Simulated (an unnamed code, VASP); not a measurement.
## Cross-check of Pb (fcc) between VASP and the unnamed code

Wanted: the spread between two codes on one cell, functional and k mesh. The cell is taken from a series of runs on this material, whose earlier steps may have relaxed, scaled, displaced or heated it; both programs get it as it stands.

Method: plane waves, with VASP 6.6.1 beside it; PBE0, in the unnamed code.

### Step 1. The starting structure

The structure is cubic, space group Fm-3m (No. 225). The conventional cell has a = 5.041 Å, b = 5.041 Å, c = 5.041 Å, α = 90.00°, β = 90.00°, γ = 90.00°. Nearest to Pb lie 12 Pb at 3.56 Å.

Structure file:

```xyz
1
Lattice="0.0000 2.5203 2.5203 2.5203 0.0000 2.5203 2.5203 2.5203 0.0000" Properties=species:S:1:pos:R:3 pbc="T T T"
Pb    0.0000    0.0000    0.0000
```

### Step 2. VASP: single point, PBE0

A single point takes one fixed geometry, so differences don't come from the geometry; what else differs is listed under the comparison.

Lines of VASP's logs that name or quote its potential files are left out.

The run reads the wave functions of an earlier VASP run, which isn't shown here.

INCAR reads:

```
SYSTEM = Pb
PREC = Accurate
ENCUT = 400
EDIFF = 1E-06
NELM = 100
ISMEAR = -1
SIGMA = 0.05
LREAL = .FALSE.
ALGO = Normal
LHFCALC = .TRUE.
AEXX = 0.25
GGA = PE
LASPH = .TRUE.
NBANDS = 13
PRECFOCK = Fast
LORBIT = 11
LWAVE = .FALSE.
LCHARG = .FALSE.
KPAR = 8
ISIF = 2
```

POSCAR reads:

```
Pb
1.0
    0.0000000000      2.5202944921      2.5202944921
    2.5202944921      0.0000000000      2.5202944921
    2.5202944921      2.5202944921      0.0000000000
Pb
1
Direct
    0.0000000000      0.0000000000      0.0000000000
```

KPOINTS reads:

```
Automatic mesh
0
Gamma
8 8 8
0 0 0
```

PAW data sets: Pb_d (PBE family, release 64).

The run is started by

```sh
mpirun -np 8 vasp_std
```

Numbers of over 12 decimals in the logs are rounded to 6 here.

The log of the run:

```text
[banner, memory and clock lines left out]
running    8 mpi-ranks, on    1 nodes
 distrk:  each k-point on    1 cores,    8 groups
 distr:  one band on    1 cores,    1 groups

 POSCAR found type information on POSCAR Pb
 POSCAR found :  1 types and       1 ions
|                                                                             |
|           W    W    AA    RRRRR   N    N  II  N    N   GGGG   !!!           |
|           W    W   A  A   R    R  NN   N  II  NN   N  G    G  !!!           |
|           W    W  A    A  R    R  N N  N  II  N N  N  G       !!!           |
|           W WW W  AAAAAA  RRRRR   N  N N  II  N  N N  G  GGG   !            |
|           WW  WW  A    A  R   R   N   NN  II  N   NN  G    G                |
|           W    W  A    A  R    R  N    N  II  N    N   GGGG   !!!           |
|                                                                             |
|     For optimal performance we recommend to set                             |
|       NCORE = 2 up to number-of-cores-per-socket                            |
|     NCORE specifies how many cores store one orbital (NPAR=cpu/NCORE).      |
|     This setting can greatly improve the performance of VASP for DFT.       |
|     The default, NCORE=1 might be grossly inefficient on modern             |
|     multi-core architectures or massively parallel machines. Do your        |
|     Unfortunately you need to use the default for GW and RPA                |
|     calculations (for HF NCORE is supported but not extensively tested      |
|     yet).                                                                   |
|                                                                             |

 LDA part: xc-table for (Slater+PW92), standard interpolation
 found WAVECAR, reading the header
 POSCAR, INCAR and KPOINTS ok, starting setup
 FFT: planning ... GRIDC
 FFT: planning ... GRID_SOFT
 FFT: planning ... GRID
 reading WAVECAR
 the WAVECAR file was read successfully
 initial charge from wavefunction
 entering main loop
       N       E                     dE             d eps       ncg     rms          rms(c)
DAV:   1    -0.456435034349E+01   -0.45644E+01   -0.20952E-01   834   0.728E+00    0.329E-01
DAV:   2    -0.456632079261E+01   -0.19704E-02   -0.69536E-03   909   0.709E-01    0.205E-01
DAV:   3    -0.456619530425E+01    0.12549E-03   -0.10756E-03  1004   0.512E-01    0.107E-01
DAV:   4    -0.456622579475E+01   -0.30490E-04   -0.14354E-04  1153   0.200E-01    0.590E-02
DAV:   5    -0.456624409457E+01   -0.18300E-04   -0.13924E-05  1002   0.612E-02    0.346E-02
DAV:   6    -0.456625202999E+01   -0.79354E-05   -0.23571E-06   927   0.198E-02    0.209E-02
DAV:   7    -0.456625568746E+01   -0.36575E-05   -0.52463E-07   585   0.793E-03    0.128E-02
DAV:   8    -0.456625751051E+01   -0.18230E-05   -0.36730E-07   527   0.607E-03    0.797E-03
DAV:   9    -0.456625850662E+01   -0.99611E-06   -0.18338E-07   527   0.578E-03
   1 F= -.45662585E+01 E0= -.45657949E+01  d E =-.927202E-03
```

Hardware: 8 MPI ranks of Intel Xeon 6975P-C (Granite Rapids), shared host.

From OUTCAR (step 2):

```text
ion  position               nearest neighbor table
   1  0.000  0.000  0.000-

  LATTYP: Found a face centered cubic cell.
 ALAT       =     5.0405889842

 Subroutine GETGRP returns: Found 48 space group operations
 (whereof 48 operations were pure point group operations)

The static configuration has the point symmetry O_h .

 Found     29 irreducible k-points:

   k-points           NKPTS =     29   k-points in BZ     NKDIM =    512   number of bands    NBANDS=     13

   dimension x,y,z NGX =    24 NGY =   24 NGZ =   24
   dimension x,y,z NGXF=    48 NGYF=   48 NGZF=   48

   ENCUT  =  400.0 eV  29.40 Ry    5.42 a.u.   5.81  5.81  5.81*2*pi/ulx,y,z

   NELECT =      14.0000    total number of electrons

 k-points in reciprocal lattice and weights: Automatic mesh
   0.00000000  0.00000000  0.00000000       0.002
   0.12500000  0.00000000  0.00000000       0.016
   0.25000000  0.00000000  0.00000000       0.016
   0.37500000  0.00000000  0.00000000       0.016
   0.50000000  0.00000000  0.00000000       0.008
   0.12500000  0.12500000  0.00000000       0.012
   0.25000000  0.12500000  0.00000000       0.047
   0.37500000  0.12500000  0.00000000       0.047
   0.50000000  0.12500000  0.00000000       0.047
[...]
-0.37500000  0.50000000  0.12500000       0.023
  -0.25000000  0.50000000  0.25000000       0.012

  exchange ACFDT corr.  =         0.00000000  see jH, gK, PRB 81, 115126

 average (electrostatic) potential at core
       1 -84.6560

 E-fermi :   6.3535

 k-point     1 :       0.0000    0.0000    0.0000
  band No.  band energies     occupation
    ...
      2     -12.7607      2.00000
      3     -12.7607      2.00000
      4     -12.6352      2.00000
      5     -12.6352      2.00000
      6      -6.5135      2.00000
      7      14.7564      0.00000
      8      14.7564      0.00000
      9      14.7564      0.00000
     10      17.4137      0.00000
     11      18.3926      0.00000
    ...

 k-point     2 :       0.1250    0.0000    0.0000
  band No.  band energies     occupation
    ...
      2     -12.7430      2.00000
      3     -12.7430      2.00000
      4     -12.6348      2.00000
      5     -12.6348      2.00000
      6      -6.1943      2.00000
      7      11.8077      0.00000
      8      14.3926      0.00000
      9      14.3926      0.00000
     10      16.8150      0.00000
     11      19.7300      0.00000
    ...

 k-point     3 :       0.2500    0.0000    0.0000
  band No.  band energies     occupation
    ...
      2     -12.7286      2.00000
      3     -12.7286      2.00000
      4     -12.6043      2.00000
      5     -12.6043      2.00000
      6      -5.2433      2.00000
      7       7.5933      0.00000
      8      13.6929      0.00000
      9      13.6929      0.00000
     10      16.3585      0.00000
     11      18.9828      0.00000
    ...

  Total       -0.2792575     -0.2792575     -0.2792575      0.0000000     -0.0000000      0.0000000
  in kB      -13.9743477    -13.9743477    -13.9743477      0.0000000     -0.0000000      0.0000000
  external PRESSURE =     -13.9743477 kB  Pullay stress =       0.0000000 kB

  energy-cutoff  :      400.00
  volume of cell :       32.02
      direct lattice vectors                 reciprocal lattice vectors
     0.000000000  2.520294492  2.520294492    -0.198389514  0.198389514  0.198389514
     2.520294492  0.000000000  2.520294492     0.198389514 -0.198389514  0.198389514
     2.520294492  2.520294492  0.000000000     0.198389514  0.198389514 -0.198389514

 POSITION                                       TOTAL-FORCE (eV/Angst)
 -----------------------------------------------------------------------------------
      0.00000      0.00000      0.00000         0.000000     -0.000000      0.000000
 -----------------------------------------------------------------------------------
    total drift:                               -0.000000     -0.000000      0.000000

  FREE ENERGIE OF THE ION-ELECTRON SYSTEM (eV)
  ---------------------------------------------------
  free  energy   TOTEN  =        -4.5662585066 eV

  energy  without entropy=       -4.5653313043  energy(sigma->0) =       -4.56579491

 total charge
# of ion       s       p       d       tot
------------------------------------------
    1        1.427   0.712   9.809  11.949

[... 3 further parts left out ...]
```

The k-mesh is coarse for a metal.

The run ends at a pressure of -1.40 GPa.

### Step 3. The unnamed code: single point, PBE0

The unnamed code runs on its default PAW (the set named soft_2) files.

The same cell, functional, mesh and smearing now go to the unnamed code.

input.yaml reads:

```yaml
crystal:
  lattice:
    - [0.0, 2.5202944921, 2.5202944921]
    - [2.5202944921, 0.0, 2.5202944921]
    - [2.5202944921, 2.5202944921, 0.0]
  atoms:
    - { symbol: Pb, position: [0.0, 0.0, 0.0] }
basis:
  ecutwfc: 420
  xc_grid: 2
hamiltonian:
  xc: pbe0
kpoints:
  mp_grid: { grid: [8, 8, 8] }
scf:
  occupations: { method: fermi_dirac, width: 0.05 }
  max_iter: 150
output:
  forces: true
  stress: true
checkpoint:
  write: "../pbe0.run"
  compress: false
  write_wavefunctions: false
  write_every: 100000
```

The run is started by

```sh
dft run input.yaml --threads 4 --pin off --max-ram 9420MiB --backend cpu --events-out ev --progress --plain --runs-dir out
```

The log of the run:

```text
Warning: output.stress: scf.convergence.dr2_threshold = 1e-7 eV (the SCF's general default) is looser than the 1e-10 eV advised for a printed stress (1e-10 eV for each atom of the cell: 1). What an SCF threshold leaves in a stress goes as its square root, and in the free energy as the threshold itself, and one threshold admits the most on a small cell: [figures from the program's tests cut] Set scf.convergence.dr2_threshold to 1e-10 eV or tighter. The threshold is an SCF's pass mark: one that does not reach it within its budget of iterations ends unconverged, or closes short of it on a stop that the run arms, and scf.convergence.dr2_threshold's page says what that costs each kind of run
Warning: output.stress: scf.exx.energy_threshold = 1e-6 eV is looser than the 1e-8 eV advised for a stress under a hybrid functional (1e-8 eV for each atom of the cell: 1). Every SCF of the exchange loop can meet its threshold on dr2 while the loop round them stops early: no threshold on dr2 bounds what that leaves in the stress. Set scf.exx.energy_threshold to 1e-8 eV or tighter. The threshold is the loop's pass mark: a loop that does not reach it within its budget of cycles ends unconverged, and scf.exx.energy_threshold's page has the law
Engine: dft, aarch64-unknown-linux-gnu
Pseudopotentials: kind: paw
Pseudopotential: Pb, paw, valence charge 14, recommended cutoff 420 eV (normal), Pb.paw
Functional definition: PBE0
  parameter a = 0.25
  parameter kappa = 0.804
  parameter beta = 0.066725
  exchange = (1 - a)*pbe_x(kappa = kappa, mu = beta*pi^2/3) + a*exact_x
  correlation = pbe_c(beta = beta)
Crystal: 1 atoms, lattice volume = 32.017 Å³
Basis set: ecut = 420 eV, 609 PW (Γ), exchange–correlation on 48×48×48 points (8 copies of the dense FFT grid, shifted against one another)
Bands: 11, of which v1, the nominal top of the filled ones, is band 7 counted from 1 (6 counted from 0)
Symmetry: 48 space group operations
Space group: Fm-3m (ITA 225), of the structure as read, at distance tolerance 3.2e-5 Å
k-points: 29 of 512
Non-local potential: Pb, projectors of the file, l = 0: 2, l = 1: 2, l = 2: 2, l = 3: 2
PAW form: soft (Blöchl's): semilocal exchange-correlation on the pseudo side does not see the compensation charge
PAW frozen core: Pb, regenerated for the run's functional, and the local potential with it (the file was generated under x = pbe(κ = 0.804, μ = 0.219515), c = pbe(β = 0.066725))
PAW one-centre angular grid: Pb, 590 points (default); XC on 64 Gauss nodes
Initial density: superposition of atomic densities (neutral atoms: chi_scale 0, normalization atom), corrected by the library's trained network
Initial wavefunctions: pseudopotential atomic-orbital guess
Functional: x = pbe(κ = 0.804, μ = 0.219515), c = pbe(β = 0.066725), warm-up for x = 0.75 pbe(κ = 0.804, μ = 0.219515) + 0.25 exact, c = pbe(β = 0.066725)
SCF iter   1: F=—  HF=-11906.431956 eV  |F-HF|=—  |Δ(HF+E_count)|=         —  Δρ=6.31e-4  dr2=1.36e-4  ethr=1.77e-3  ⟨swp⟩=10.5  Hψ=1561  notcnv=0
preconditioner: auto → none  [insulator: Δε(μ)=0.348 eV  Ē_g=19.737 eV  σ=0.050 eV  W_gap=0.94  n_scr=8 (ndim 8)  ℏωp=24.6 eV  f_vac=0.000  D(μ)=0.15/eV (n_scr^D=0)]
iter 2 solved again at ethr=6.56e-8 eV; its pass at ethr=9.73e-7 eV (dr2=9.19e-6 eV) is discarded
SCF iter   2: F=—  HF=-11906.432100 eV  |F-HF|=—  |Δ(HF+E_count)|=   1.43e-4  Δρ=2.42e-4  dr2=9.19e-6  ethr=6.56e-8  ⟨swp⟩=2.4  Hψ=1532  notcnv=0  defer=2
SCF iter   3: F=—  HF=-11906.432118 eV  |F-HF|=—  |Δ(HF+E_count)|=   1.87e-5  Δρ=1.14e-4  dr2=1.98e-6  ethr=6.56e-8  ⟨swp⟩=3.8  Hψ=594  notcnv=0  defer=2
SCF iter   4: F=-11906.432122 eV  HF=-11906.432122 eV  |F-HF|=1.88e-9  |Δ(HF+E_count)|=   4.13e-6  Δρ=6.89e-6  dr2=4.99e-9  ethr=1.41e-8  ⟨swp⟩=3.8  Hψ=613  notcnv=0  defer=1
SCF 1 converged in 4 iterations: F = -11906.432122 eV  dr2 = 4.99e-9
  greatest PAW one-centre occupation: 0.978 electrons in one spin orbital (limit 2), on the Pb atom at site 0 (counted from 0), in its partial waves of l = 2
Initial density: handed on by an earlier stage of this run
Initial wavefunctions: those handed on with the density
Functional: x = 0.75 pbe(κ = 0.804, μ = 0.219515) + 0.25 exact, c = pbe(β = 0.066725)
Frozen-core exchange: fock
iter 1 solved again at ethr=5.08e-5 eV; its pass at ethr=1.00e-1 eV (dr2=7.11e-3 eV) is discarded
SCF iter   1: F=—  HF=-11906.974319 eV  |F-HF|=—  |Δ(HF+E_count)|=         —  Δρ=6.01e-3  dr2=7.33e-3  ethr=5.08e-5  ⟨swp⟩=4.7  Hψ=1753  notcnv=0
preconditioner: auto → none  [insulator: Δε(μ)=0.706 eV  Ē_g=22.554 eV  σ=0.050 eV  W_gap=0.97  n_scr=8 (ndim 8)  ℏωp=24.6 eV  f_vac=0.000  D(μ)=0.08/eV (n_scr^D=0)]
SCF iter   2: F=—  HF=-11906.972448 eV  |F-HF|=—  |Δ(HF+E_count)|=   1.87e-3  Δρ=1.75e-3  dr2=7.20e-4  ethr=4.76e-5  ⟨swp⟩=2.7  Hψ=636  notcnv=0
SCF iter   3: F=—  HF=-11906.974745 eV  |F-HF|=—  |Δ(HF+E_count)|=   2.30e-3  Δρ=1.09e-3  dr2=2.05e-4  ethr=3.73e-6  ⟨swp⟩=4.1  Hψ=760  notcnv=0
SCF iter   4: F=—  HF=-11906.974722 eV  |F-HF|=—  |Δ(HF+E_count)|=   2.27e-5  Δρ=2.31e-4  dr2=1.41e-5  ethr=1.40e-6  ⟨swp⟩=2.1  Hψ=537  notcnv=0
SCF iter   5: F=-11906.974760 eV  HF=-11906.974760 eV  |F-HF|=1.67e-7  |Δ(HF+E_count)|=   3.84e-5  Δρ=7.06e-5  dr2=1.21e-6  ethr=6.80e-8  ⟨swp⟩=4.0  Hψ=767  notcnv=0
SCF 2 stopped early in 5 iterations: F = -11906.974760 eV  dr2 = 1.21e-6
  greatest PAW one-centre occupation: 0.979 electrons in one spin orbital (limit 2), on the Pb atom at site 0 (counted from 0), in its partial waves of l = 2
hybrid outer 1: dexx = +2.526e-3 eV, tail = 7.38e-6 eV
Frozen-core exchange: fock
SCF iter   1: F=—  HF=-11906.974700 eV  |F-HF|=—  |Δ(HF+E_count)|=         —  Δρ=2.13e-5  dr2=1.40e-7  ethr=2.64e-7  ⟨swp⟩=5.2  Hψ=878  notcnv=0
preconditioner: auto → none  [insulator: Δε(μ)=0.708 eV  Ē_g=22.491 eV  σ=0.050 eV  W_gap=0.97  n_scr=8 (ndim 8)  ℏωp=24.6 eV  f_vac=0.000  D(μ)=0.08/eV (n_scr^D=0)]
SCF iter   2: F=-11906.974700 eV  HF=-11906.974700 eV  |F-HF|=4.55e-11  |Δ(HF+E_count)|=   9.96e-8  Δρ=5.15e-6  dr2=4.20e-9  ethr=9.44e-10  ⟨swp⟩=4.0  Hψ=782  notcnv=0  defer=2
SCF 3 converged in 2 iterations: F = -11906.974700 eV  dr2 = 4.20e-9
  Residual-converged pass: ⟨swp⟩=3.4  Hψ=728  notcnv=0  max |occ|·‖R‖ = 2.3e-6 eV (tolerance 2.4e-6 eV)  dr2=4.15e-9  dr2_onsite=5.21e-10  max |Δocc| = 1.1e-11
hybrid outer 2: dexx = +4.473e-8 eV, tail = 1.13e-8 eV, Δε = 2.84e-3 eV (about 1.53e-4 eV left of the loop's levels)
hybrid SCF converged: 2 outer / 7 inner (+4 warm-up), last move |dexx| = 4.47e-8 eV, tail = 1.13e-8 eV
Stability not checked: this state was not tested for a lower state beside it, because the functional holds exact exchange (a hybrid, or Hartree-Fock), whose exchange loop this test does not read (fock_operator; see scf.lower_state_search)
Free energy (F): -11906.974700 eV
Frozen-core exchange: fock
Harris-Foulkes:  -11906.974700 eV  (|F-HF|=4.55e-11)
Internal energy: -11906.973765 eV  (E = F + TS)
E sigma→0 (E₀):  -11906.974232 eV
Entropy (-TS):   -0.000935 eV (-0.935 meV/atom)
Fermi energy:    9.871503 eV
--- Per-component energies (eV) ---
  E_band       = -75.387503
  E_kinetic    = 287.766687
  E_local      = -1051.350322  (includes V_loc(G=0)·N_el)
  E_nonlocal   = 349.540197
  E_hartree    = 418.016043
  E_xc         = -169.311986
  E_vxc        = -101.761457  (∫ρ·V_xc dr)
  E_exx        = -36.865738  (= α·E_x^exact, valence–valence)
  E_paw        = -10421.556993  (= ΣΔE_a)
  E_vpaw       = -321.882594  (= ΣTr[D̂ρ^β])
  E_aug_tail   = 0.000049  (compensation charges beyond the density's cutoff)
  E_ewald      = -1283.579773
  E_core_change = 0.368073  (= ΣΔE_core)
  E_smearing   = -0.000935  (= −TS)
  E_closure    = -0.000001  (closes the sum)
  Σ components = -11906.974700   (vs F -11906.974700, Δ=0.00e0)
--- Forces (eV/Å), atoms counted from 1 ---
  atom   1  Pb     0.00000000    -0.00000000    -0.00000000
  max |Σ_I F_I| component: 1.25e-30 eV/Å
--- Stress (GPa, compression-positive) ---
       -1.276861       0.000000      -0.000000
        0.000000      -1.276861      -0.000000
        0.000000       0.000000      -1.276861
  P = ⅓ Tr σ = -1.2769 GPa (-12.769 kbar)
--- Band table (eV; the first three rows and the last of 29) ---
  k-point 0: bands = ["-9.3001", "-9.3001", "-9.3001", "-9.1742", "-9.1742", "-3.0199", "18.2344", "18.2344", "18.2344"]
  k-point 1: bands = ["-9.3010", "-9.2823", "-9.2823", "-9.1738", "-9.1738", "-2.7020", "15.2963", "17.8729", "17.8729"]
  k-point 2: bands = ["-9.3072", "-9.2678", "-9.2678", "-9.1434", "-9.1434", "-1.7495", "11.0422", "17.1728", "17.1728"]
  k-point 28: bands = ["-9.2883", "-9.2475", "-9.2475", "-9.1320", "-9.0265", "2.4622", "8.3609", "8.3609", "10.6597"]
  guard bands above this table: 2 of the run's 11 bands. The solve was not asked for them (output.publish_guard_bands: true or output.eigenvalues: true publishes all)
```

Elapsed: 53 s, on 4 threads of Arm Neoverse V2, overloaded host.

The run ends at a pressure of -1.28 GPa.

### Step 4. Side by side

Known differences besides the potentials themselves: exact exchange at q = 0 is treated differently, which shows on coarse meshes; VASP keeps PBE cores, the unnamed code makes them for the functional; the cutoff is 420 eV in the unnamed code and 400 eV in VASP; VASP takes a coarser grid for exact exchange (PRECFOCK = Fast). Total energies have different zeros and are not compared.

The two programs side by side:

```
      quantity  unnamed  VASP  difference
pressure (GPa)   -1.28  -1.40       +0.12
```

### Step 5. What came out

```yaml
difference_in_pressure_single_point_pbe0: 0.12 GPa
```

What this shows: The difference in pressure is 0.12 GPa (single point, PBE0), within the 1 GPa picked in this series as the mark of a large difference. Such differences can come from data sets, numerical settings and the points named under the comparisons, not from the functional's error against experiment.

[Lines on the potential files, build, host, timing and source positions are cut from VASP's logs without a mark.]

[Logs are printed without paths, hosts, clocks, repeated set-up lines and the standing remarks that a program may print on its own settings, such as how far it seeks lower states.]

[Hosts, paths, dates, database ids (printed as entryN), source tags and the programs' standing remarks are cut or masked in the printed files.]

[VASP runs that did not converge can be left out without a line of their own.]
